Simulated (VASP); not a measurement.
# Ag3Au4 in VASP: settings compared

Aim: see how the results for Ag3Au4 move with the level of theory and the settings. Levels: LDA, PBE. Tasks: relaxation of the atoms.

Everything below comes from runs of VASP 6.6.1. Logs are shortened: lines on timing, memory, paths and dates and some standing lists are left out, and cuts for length are marked.

**1. The structure**

The cell holds a slab with vacuum, 7 atoms: a = 2.915 Å, b = 2.915 Å, c = 29.192 Å, α = 90.00°, β = 90.00°, γ = 120.00°.

**2. Relaxation of the atoms, LDA**

File INCAR:

```
SYSTEM = Ag3Au4
ALGO     = Fast           ! electronic algorithm
DIPOL    = 0.5 0.5 0.500
EDIFF    = 1E-7           ! SCF threshold, eV
EDIFFG   = -0.02          ! ionic threshold
ENCUT    = 520            ! plane-wave cutoff, eV
GGA      = CA             ! functional
IBRION   = 2              ! ionic algorithm
IDIPOL   = 3            
ISIF     = 2              ! what is computed and relaxed
ISMEAR   = -1             ! smearing method
LASPH    = .True.         ! aspherical terms in the spheres
LCHARG   = .False.        ! write CHGCAR
LDIPOL   = .True.       
LREAL    = .False.        ! projectors in reciprocal space
LWAVE    = .False.        ! write WAVECAR
NELM     = 60             ! most SCF steps
NSW      = 40             ! ionic steps
PREC     = Accurate       ! precision mode
SIGMA    = 0.05           ! smearing width, eV
```

File KPOINTS:

```
k-points
0
Gamma
  7 7 1
  0 0 0
```

File POSCAR:

```
Ag3Au4
1.0
    2.9151757342      0.0000000000      0.0000000000
   -1.4575878671      2.5246162423      0.0000000000
    0.0000000000      0.0000000000     29.1919232349
Au Ag
4 3
Selective dynamics
Direct
    0.3333333333      0.6666666667      0.2569203796  F F F
    0.0000000000      0.0000000000      0.4189734599  F F F
    0.6666666667      0.3333333333      0.5810265401  T T T
    0.3333333334      0.6666666667      0.7430796204  T T T
    0.6666666667      0.3333333333      0.3379469198  F F F
    0.3333333334      0.6666666667      0.5000000000  T T T
    0.0000000000      0.0000000000      0.6620530802  T T T
```

Potentials or basis: VASP PAW LDA potentials, release 64 (Au, Ag).

On the command line:

```bash
cat potpaw_LDA.64/Au/POTCAR potpaw_LDA.64/Ag/POTCAR > POTCAR
mpirun -np 1 vasp_std > vasp.out
```

OUTCAR:

```text
SYSTEM = Ag3Au4
   EDIFF = 1E-7
   EDIFFG = -0.02
   ENCUT = 520
   GGA = CA
   IBRION = 2
   ISIF = 2
   ISMEAR = -1
   LASPH = .True.
   LREAL = .False.
   NELM = 60
   NSW = 40
   PREC = Accurate

 ion  position               nearest neighbor table
   1  0.333  0.667  0.257-   5 2.90   5 2.90   5 2.90
   2  0.000  0.000  0.419-   6 2.90   5 2.90   6 2.90   5 2.90   6 2.90   5 2.90
   3  0.667  0.333  0.581-   6 2.90   7 2.90   7 2.90   6 2.90   6 2.90   7 2.90
   4  0.333  0.667  0.743-   7 2.90   7 2.90   7 2.90
   5  0.667  0.333  0.338-   2 2.90   2 2.90   2 2.90   1 2.90   1 2.90   1 2.90
   6  0.333  0.667  0.500-   3 2.90   2 2.90   2 2.90   2 2.90   3 2.90   3 2.90
   7  0.000  0.000  0.662-   3 2.90   3 2.90   3 2.90   4 2.90   4 2.90   4 2.90

  LATTYP: Found a hexagonal cell.
 ALAT       =     2.9151757342
 C/A-ratio  =    10.0137782064

  Lattice vectors:

 A1 = (   2.9151757342,   0.0000000000,   0.0000000000)
 A2 = (  -1.4575878671,   2.5246162423,   0.0000000000)
 A3 = (   0.0000000000,   0.0000000000,  29.1919232349)

Analysis of symmetry for initial positions (statically):
=====================================================================
 Subroutine PRICEL returns:
 Original cell was already a primitive cell.

 Routine SETGRP: Setting up the symmetry group for a
 hexagonal supercell.

 Subroutine GETGRP returns: Found 12 space group operations
 (whereof  6 operations were pure point group operations)
 out of a pool of 24 trial point group operations.

The static configuration has the point symmetry C_3v.
 The point group associated with its full space group is D_3d.

Analysis of symmetry for dynamics (positions and initial velocities):
=====================================================================
 Subroutine PRICEL returns:
 Original cell was already a primitive cell.

 Routine SETGRP: Setting up the symmetry group for a
 hexagonal supercell.

 Subroutine GETGRP returns: Found 12 space group operations
 (whereof  6 operations were pure point group operations)
 out of a pool of 24 trial point group operations.

The dynamic configuration has the point symmetry C_3v.
 The point group associated with its full space group is D_3d.

Analysis of constrained symmetry for selective dynamics:
=====================================================================
 Subroutine PRICEL returns:
 Original cell was already a primitive cell.

 Routine SETGRP: Setting up the symmetry group for a
 hexagonal supercell.

[... 130 lines left out ...]
 RMM-DIIS sequential band-by-band and
  energy-cutoff  :      520.00
  volume of cell :      214.84
 maximum number of plane-waves:      5893
 NGX is ok and might be reduce to    24
   NGX = 11   NGY = 11   NGZ =109

--------------------------------------- Ionic step        1  -------------------------------------------

 number of electron      77.0000004 magnetization

 Free energy of the ion-electron system (eV)
  ---------------------------------------------------
  ext. energy  EPLUGINS =         0.00000000
  ---------------------------------------------------
  free energy    TOTEN  =       -28.36141299 eV

  energy without entropy =      -28.35107709  energy(sigma->0) =      -28.35624504

------------------------ aborting loop because EDIFF is reached ----------------------------------------

  FORCE on cell =-STRESS in cart. coord.  units (eV):
  Direction    XX          YY          ZZ          XY          YZ          ZX
  --------------------------------------------------------------------------------------
  -------------------------------------------------------------------------------------
  Total       -9.0415384     -9.0415384     -6.6616037     -0.0000000      0.0000000      0.0000000
  in kB      -67.4264185    -67.4264185    -49.6782807     -0.0000000      0.0000000      0.0000000
  external PRESSURE =     -61.5103725 kB  Pullay stress =       0.0000000 kB
[... 104 lines left out ...]
  FREE ENERGIE OF THE ION-ELECTRON SYSTEM (eV)
  ---------------------------------------------------
  free  energy   TOTEN  =       -28.3942303978 eV

  energy  without entropy=      -28.3836425684  energy(sigma->0) =      -28.38893648

 vacuum level on the upper side and lower side of the slab       (xc-potential included)        -0.138        -0.024

 dipolmoment           0.000000      0.000000      0.002383 electrons x Angstroem

[... ionic steps 4 to 13 ...]

--------------------------------------- Ionic step       14  -------------------------------------------

 number of electron      77.0000003 magnetization

------------------------ aborting loop because EDIFF is reached ----------------------------------------
[... 77 lines left out ...]
--------------------------------------- Ionic step       16  -------------------------------------------

 number of electron      77.0000003 magnetization

 dipolmoment           0.000000      0.000000     -0.003891 electrons x Angstroem

 Free energy of the ion-electron system (eV)
  ---------------------------------------------------
  ext. energy  EPLUGINS =         0.00000000
  ---------------------------------------------------
  free energy    TOTEN  =       -28.46404629 eV

  energy without entropy =      -28.45268532  energy(sigma->0) =      -28.45836580

 E-fermi :   2.2153     XC(G=0):  -7.6752

 val. band max:        2.1389932140   @ k =   0.0000   0.0000   0.0000
 cond. band min:       2.2202532573   @ k =   0.4286  -0.0000   0.0000
 fundamental gap:      0.0812600433
 Fermi energy:         2.2153086532

 k-point     1 :       0.0000    0.0000    0.0000
  band No.  band energies     occupation
      1      -6.5681      2.00000
      2      -6.0000      2.00000
      3      -5.1960      2.00000
      4      -4.9359      2.00000
      5      -4.3630      2.00000
      6      -4.1096      2.00000
[... 381 lines left out ...]
     45       7.3854      0.00000
     46       7.9330      0.00000

------------------------ aborting loop because EDIFF is reached ----------------------------------------

 vacuum level on the upper side and lower side of the slab       (xc-potential included)        -0.089         0.017

  FORCE on cell =-STRESS in cart. coord.  units (eV):
  Direction    XX          YY          ZZ          XY          YZ          ZX
  --------------------------------------------------------------------------------------
  -------------------------------------------------------------------------------------
  Total       -7.1581244     -7.1581244     -2.2638433      0.0000000      0.0000000      0.0000000
  in kB      -53.3810368    -53.3810368    -16.8823972      0.0000000      0.0000000      0.0000000
  external PRESSURE =     -41.2148236 kB  Pullay stress =       0.0000000 kB
[... 22 lines left out ...]
  FREE ENERGIE OF THE ION-ELECTRON SYSTEM (eV)
  ---------------------------------------------------
  free  energy   TOTEN  =       -28.4640462866 eV

  energy  without entropy=      -28.4526853178  energy(sigma->0) =      -28.45836580

 reached required accuracy - stopping structural energy minimisation

 vacuum level on the upper side and lower side of the slab         7.757         7.860
```

OSZICAR:

```text
N       E                     dE             d eps       ncg     rms          rms(c)
DAV:   1     0.520465393554E+03    0.52047E+03   -0.37924E+04   736   0.151E+03
DAV:   2    -0.107472164003E+02   -0.53121E+03   -0.50429E+03   812   0.331E+02
DAV:   3    -0.301643103129E+02   -0.19417E+02   -0.18650E+02   834   0.592E+01
[... 191 lines left out ...]
RMM:   4    -0.284640539940E+02    0.45465E-04   -0.32457E-05   746   0.276E-02    0.145E-02
RMM:   5    -0.284640472087E+02    0.67854E-05   -0.74832E-06   741   0.142E-02    0.688E-03
RMM:   6    -0.284640464045E+02    0.80413E-06   -0.27829E-06   722   0.836E-03    0.158E-03
RMM:   7    -0.284640462916E+02    0.11293E-06   -0.39761E-07   545   0.336E-03    0.676E-04
RMM:   8    -0.284640462866E+02    0.49886E-08   -0.24782E-07   462   0.189E-03
  16 F= -.28464046E+02 E0= -.28458366E+02  d E =-.752249E-04
```

CONTCAR:

```text
Ag3Au4
   1.00000000000000
     2.9151757342000000    0.0000000000000000    0.0000000000000000
    -1.4575878671000000    2.5246162423000000    0.0000000000000000
     0.0000000000000000    0.0000000000000000   29.1919232348999991
  Au              Ag
     4     3
Selective dynamics
Direct
     0.3333333332999970    0.6666666667000030    0.2569203795999968   F   F   F
     0.0000000000000000    0.0000000000000000    0.4189734599000019   F   F   F
     0.6666666667000030    0.3333333332999970    0.5746254125032323   T   T   T
     0.3333333333999988    0.6666666667000030    0.7287352570709972   T   T   T
     0.6666666667000030    0.3333333332999970    0.3379469197999967   F   F   F
     0.3333333333999988    0.6666666667000030    0.4967091963779126   T   T   T
     0.0000000000000000    0.0000000000000000    0.6522943865687308   T   T   T

  0.00000000E+00  0.00000000E+00  0.00000000E+00
  0.00000000E+00  0.00000000E+00  0.00000000E+00
  0.00000000E+00  0.00000000E+00  0.00000000E+00
  0.00000000E+00  0.00000000E+00  0.00000000E+00
  0.00000000E+00  0.00000000E+00  0.00000000E+00
  0.00000000E+00  0.00000000E+00  0.00000000E+00
  0.00000000E+00  0.00000000E+00  0.00000000E+00
```

It took 9 min on 1 thread of Intel Xeon 6975P-C (Granite Rapids), shared host; peak memory 0.31 GiB.

What came out:

| Quantity | Value |
| --- | --- |
| Free energy | -28.4640 eV |
| Energy gained by relaxing | 14.7 meV/atom |
| Ionic steps | 16 |
| Band gap on the k mesh | none (metal or under the smearing width) |

Step by step:
```csv
step,energy change (eV),largest force (eV/Å),pressure (GPa)
1,0.0000,0.5576,-6.15
2,-0.0141,0.5535,-6.04
3,-0.0328,0.5435,-5.65
4,-0.0429,0.5431,-5.55
5,-0.0551,0.5423,-5.20
6,-0.0634,0.5404,-5.08
7,-0.0759,0.5354,-4.67
8,-0.0882,0.5336,-4.59
9,-0.1013,0.5294,-4.33
10,-0.1013,0.5300,-4.34
11,-0.1020,0.5284,-4.27
12,-0.1021,0.5281,-4.25
13,-0.1026,0.5277,-4.15
14,-0.1026,0.5287,-4.15
15,-0.1026,0.5269,-4.10
16,-0.1026,0.5275,-4.12
```

Final structure:
```yaml
crystal:
  lattice:
    - [2.91518, 0.00000, 0.00000]
    - [-1.45759, 2.52462, 0.00000]
    - [0.00000, 0.00000, 29.19192]
  atoms:
    - { symbol: Au, position: [0.33333, 0.66667, 0.25692] }
    - { symbol: Au, position: [0.00000, 0.00000, 0.41897] }
    - { symbol: Au, position: [0.66667, 0.33333, 0.57463] }
    - { symbol: Au, position: [0.33333, 0.66667, 0.72874] }
    - { symbol: Ag, position: [0.66667, 0.33333, 0.33795] }
    - { symbol: Ag, position: [0.33333, 0.66667, 0.49671] }
    - { symbol: Ag, position: [0.00000, 0.00000, 0.65229] }
```

**3. Relaxation of the atoms, PBE**

Edit INCAR of step 2 so:

```diff
@@ -6,3 +6,3 @@
 ENCUT    = 520            ! plane-wave cutoff, eV
-GGA      = CA             ! functional
+GGA      = PE             ! functional
 IBRION   = 2              ! ionic algorithm
```

KPOINTS is that of step 2.

POSCAR is that of step 2.

Potentials or basis: VASP PAW PBE potentials, release 64 (Au, Ag).

On the command line:

```bash
cat potpaw_PBE.64/Au/POTCAR potpaw_PBE.64/Ag/POTCAR > POTCAR
mpirun -np 1 vasp_std > vasp.out
```

It took 9 min on 1 thread of Intel Xeon 6975P-C (Granite Rapids), shared host; peak memory 0.43 GiB.

Results (log left out):

```yaml
Free_energy: -20.9565 eV
Energy_gained_by_relaxing: 1.1 meV/atom
Ionic_steps: 14
Band_gap_on_the_k_mesh: none (metal or under the smearing width)
```

The path:
```tsv
step	energy change (eV)	largest force (eV/Å)	pressure (GPa)
1	0.0000	0.1220	0.30
2	-0.0007	0.1211	0.30
3	-0.0015	0.1198	0.30
4	-0.0007	0.1455	0.32
5	-0.0016	0.1194	0.31
6	-0.0023	0.1187	0.28
7	-0.0039	0.1177	0.22
8	-0.0048	0.1347	0.10
9	-0.0052	0.1272	0.08
10	-0.0063	0.1140	0.02
11	-0.0072	0.1243	-0.09
12	-0.0072	0.1291	-0.10
13	-0.0075	0.1236	-0.11
14	-0.0078	0.1125	-0.12
```

Final structure:
```
Au Ag
1.0
     2.91518    0.00000    0.00000
    -1.45759    2.52462    0.00000
     0.00000    0.00000   29.19192
Au Ag
4 3
Direct
  0.33333 0.66667 0.25692
  0.00000 0.00000 0.41897
  0.66667 0.33333 0.58389
  0.33333 0.66667 0.74647
  0.66667 0.33333 0.33795
  0.33333 0.66667 0.50156
  0.00000 0.00000 0.66577
```

Levels at points of the mesh, in eV from the Fermi level:
| k point | band 36 | band 37 | band 38 | band 39 | band 40 | band 41 | band 42 | band 43 |
| --- | --- | --- | --- | --- | --- | --- | --- | --- |
| (0.00, 0.00, 0.00) | -2.39 | -1.99 | -1.99 | -1.98 | -1.98 | -1.95 | -0.19 | 0.31 |

Spin-orbit coupling is left out, which matters for the levels of Au.
